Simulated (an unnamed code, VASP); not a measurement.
# AlAs: VASP beside the unnamed code, part 2 of 2

Wanted: the spread between two codes on one cell, functional and k mesh. The cell is taken from a series of VASP runs on this material, whose earlier steps may have relaxed, scaled or displaced it; both programs get it as it stands.

VASP 6.6.1 and the unnamed code.

So far. Step 3 (VASP: band structure, LDA): The run ends at a pressure of -0.01 GPa.

**5. VASP: dielectric response, LDA**

Level of this step: LDA; plane waves and PAW (As, Al) (VASP).

The response to a field tests empty states and converges slowly with the mesh. The cell compared in this pair holds 45.35 Å³, against 44.80 Å³ for the pair before.

INCAR

```
SYSTEM = AlAs
PREC = Accurate
ENCUT = 350
EDIFF = 1E-08
NELM = 100
ISMEAR = 0
SIGMA = 0.01
LREAL = .FALSE.
ALGO = Normal
GGA = CA
NBANDS = 10
LORBIT = 11
LWAVE = .FALSE.
LCHARG = .FALSE.
KPAR = 8
LEPSILON = .TRUE.
LPEAD = .TRUE.
```

POSCAR

```
AlAs
1.0
    0.0000000000      2.8304000000      2.8304000000
    2.8304000000      0.0000000000      2.8304000000
    2.8304000000      2.8304000000      0.0000000000
As Al
1 1
Direct
    0.7500000000      0.7500000000      0.7500000000
    0.0000000000      0.0000000000      0.0000000000
```

KPOINTS

```
Automatic mesh
0
Gamma
10 10 10
0 0 0
```

PAW data sets: As and Al (LDA family, release 64).

On the command line:

```bash
$ mpirun -np 8 vasp_std
```

Numbers of over 12 decimals in the logs are rounded to 6 here.

The program printed:

```text
[banner, memory and clock lines left out]
running    8 mpi-ranks, on    1 nodes
[...]
[... a notice as in an earlier step ...]

 LDA part: xc-table for (Slater(with rela. corr.)+CA(PZ))
 , standard interpolation
 POSCAR, INCAR and KPOINTS ok, starting setup
[...]
entering main loop
       N       E                     dE             d eps       ncg     rms          rms(c)
DAV:   1     0.837061175048E+01    0.83706E+01   -0.24338E+03   948   0.426E+02
DAV:   2    -0.102040757386E+02   -0.18575E+02   -0.17805E+02  1268   0.793E+01
DAV:   3    -0.108246090741E+02   -0.62053E+00   -0.61999E+00  1178   0.150E+01
DAV:   4    -0.108281208028E+02   -0.35117E-02   -0.35115E-02  1092   0.136E+00
[...]
DAV:  11    -0.105131131009E+02   -0.12604E-05   -0.25716E-06  1112   0.933E-03    0.596E-03
DAV:  12    -0.105131127708E+02    0.33015E-06   -0.14937E-06  1016   0.494E-03    0.129E-03
DAV:  13    -0.105131127739E+02   -0.31351E-08   -0.40609E-08  1102   0.132E-03
   1 F= -.10513113E+02 E0= -.10513113E+02  d E =-.497654E-24
[...]
RMM:  10    -0.114392191187E+01   -0.78094E-06   -0.10989E-07  5374   0.548E-05    0.118E-05
RMM:  11    -0.114392174871E+01    0.16316E-06   -0.28954E-08  4707   0.436E-05    0.258E-06
 change of polarisation eV/A/(eV/A) component  2 :     0.541     2.126     0.349
 dielectric tensor                  component  2 :     2.158     9.481     1.393
 Linear response to external field, progress :
  Direction:   3
       N       E                     dE             d eps       ncg     rms          rms(c)
RMM:   1    -0.112787148399E+01   -0.11279E+01   -0.48170E+00  1951   0.321E+00
RMM:   2    -0.115608268280E+01   -0.28211E-01   -0.13500E-02  2052   0.582E-01    0.148E+00
RMM:   3    -0.110093733063E+01    0.55145E-01   -0.36525E-02  5135   0.829E-01    0.816E-01
RMM:   4    -0.113099345080E+01   -0.30056E-01   -0.36594E-02  7198   0.870E-01    0.144E-01
[...]
RMM:   9    -0.114392072611E+01   -0.12755E-05   -0.44810E-08  6456   0.314E-04    0.349E-05
RMM:  10    -0.114392159960E+01   -0.87350E-06   -0.91601E-09  5384   0.549E-05    0.118E-05
RMM:  11    -0.114392191506E+01   -0.31546E-06    0.41862E-08  4704   0.436E-05    0.259E-06
 change of polarisation eV/A/(eV/A) component  3 :     0.443     0.523     2.126
 dielectric tensor                  component  3 :     1.769     2.086     9.481
 Born effective charges drift removed
```

OUTCAR, selected parts (step 5):

```text
  Total       -0.2618377     -0.2618377     -0.2618377      0.0000000      0.0000000     -0.0000000
  in kB       -9.2505865     -9.2505865     -9.2505865      0.0000000      0.0000000     -0.0000000
  external PRESSURE =      -9.2505865 kB  Pullay stress =       0.0000000 kB

 POSITION                                       TOTAL-FORCE (eV/Angst)
 -----------------------------------------------------------------------------------
      4.24560      4.24560      4.24560        -0.000000     -0.000000     -0.000000
      0.00000      0.00000      0.00000         0.000000      0.000000      0.000000
 -----------------------------------------------------------------------------------
    total drift:                               -0.000000     -0.000000     -0.000000

 MACROSCOPIC STATIC DIELECTRIC TENSOR (including local field effects in DFT)
 ------------------------------------------------------
           9.481285     0.000000    -0.000000
           0.000000     9.481285     0.000000
           0.000000     0.000000     9.481285
 ------------------------------------------------------

[... 2 further parts left out ...]
```

The dielectric response converges more slowly with the mesh than energies do, so tensor and charges may still move on a finer one.

**6. The unnamed code: dielectric response, LDA**

The same cell, functional (in two slightly different forms) and mesh now go to the unnamed code, which takes its cutoff from its data sets.

The cell is taken from a series of VASP runs on this material, whose earlier steps may have relaxed, scaled or displaced it; both programs get it as it stands.

input.yaml

```yaml
crystal:
  lattice:
    - [0.0, 2.8304, 2.8304]
    - [2.8304, 0.0, 2.8304]
    - [2.8304, 2.8304, 0.0]
  atoms:
    - { symbol: As, position: [0.75, 0.75, 0.75] }
    - { symbol: Al, position: [0.0, 0.0, 0.0] }
hamiltonian:
  xc: lda
  pseudopotentials: { kind: paw }
kpoints:
  mp_grid: { grid: [10, 10, 10] }
scf:
  occupations: { method: fixed }
dielectric:
  method: response
```

On the command line:

```bash
$ dft run input.yaml --threads 2 --pin off --max-ram 4608MiB --backend cpu --events-out ev --progress --plain --runs-dir out
```

The program printed:

```text
[...]
Crystal: 2 atoms, lattice volume = 45.350 Å³
Basis set: ecut = 420 eV, 893 PW (Γ), exchange–correlation on 54×54×54 points (8 copies of the dense FFT grid, shifted against one another)
Bands: 13, of which v1, the nominal top of the filled ones, is band 9 counted from 1 (8 counted from 0)
Symmetry: 24 space group operations
k-points: 171 of 1000 (irreducible under 4 space group operations, time reversal used)
[...]
site 0:
        -2.16063   -0.00000   -0.00000
        -0.00000   -2.16063   -0.00000
         0.00000   -0.00000   -2.16063
    site 1:
         2.16063    0.00000    0.00000
         0.00000    2.16063    0.00000
        -0.00000    0.00000    2.16063
  Z* charge neutrality: 3.219e-5 e pre-enforcement
  solved inside a basis spanned on kpoints, on 10×10×10 k-points, its susceptibility summed on 16×16×16: ε∞ is read to err by 2.7e-2, Z* by 1.6e-2 e (field_mesh: kpoints solves on kpoints); Z* is corrected for what the basis lacks
[key lines of the parts left out:]
SCF converged after 8 iterations
Free energy (F): -5287.488569 eV
Fermi energy:    6.120029 eV
```

Elapsed: 70 s, on 2 threads of Arm Neoverse N1, shared host; peak memory 0.56 GiB; 2.3 min of CPU time.

**7. Comparison**

What differs besides the data sets and the points named for the pairs above, as far as they apply: VASP's response is taken on the typed mesh, the unnamed code refines its own for the field response alone. Total energies have different zeros and are not compared.

Both answers:

```
                                     quantity  unnamed  VASP  difference
                                        ε∞ xx    9.55   9.48     +0.68 %
                                        ε∞ yy    9.55   9.48     +0.68 %
                                        ε∞ zz    9.55   9.48     +0.68 %
Born charge of As1 (mean of the diagonal) (e)   -2.16  -2.14       -0.02
Born charge of Al2 (mean of the diagonal) (e)    2.16   2.14       +0.02
```

**8. What came out**

```yaml
difference_in_gap_over_the_path_points_band_structure_lda: 0.013 eV
difference_in_eps_infinity_xx_dielectric_response_lda: 0.68 %
```

The difference in gap over the path points is 0.013 eV (band structure, LDA), within the 0.08 eV picked in this series as the mark of a large difference. 1 further run of this series is not shown here. How closely two codes agree says nothing of how well the functional describes the real material.

[Lines on the potential files, build, host, timing and source positions are cut from VASP's logs without a mark.]

[Logs are printed without paths, hosts, clocks, repeated set-up lines and the standing remarks that a program may print on its own settings, such as how far it seeks lower states.]

[Hosts, paths, dates, database ids (printed as entryN), source tags and the programs' standing remarks are cut or masked in the printed files.]
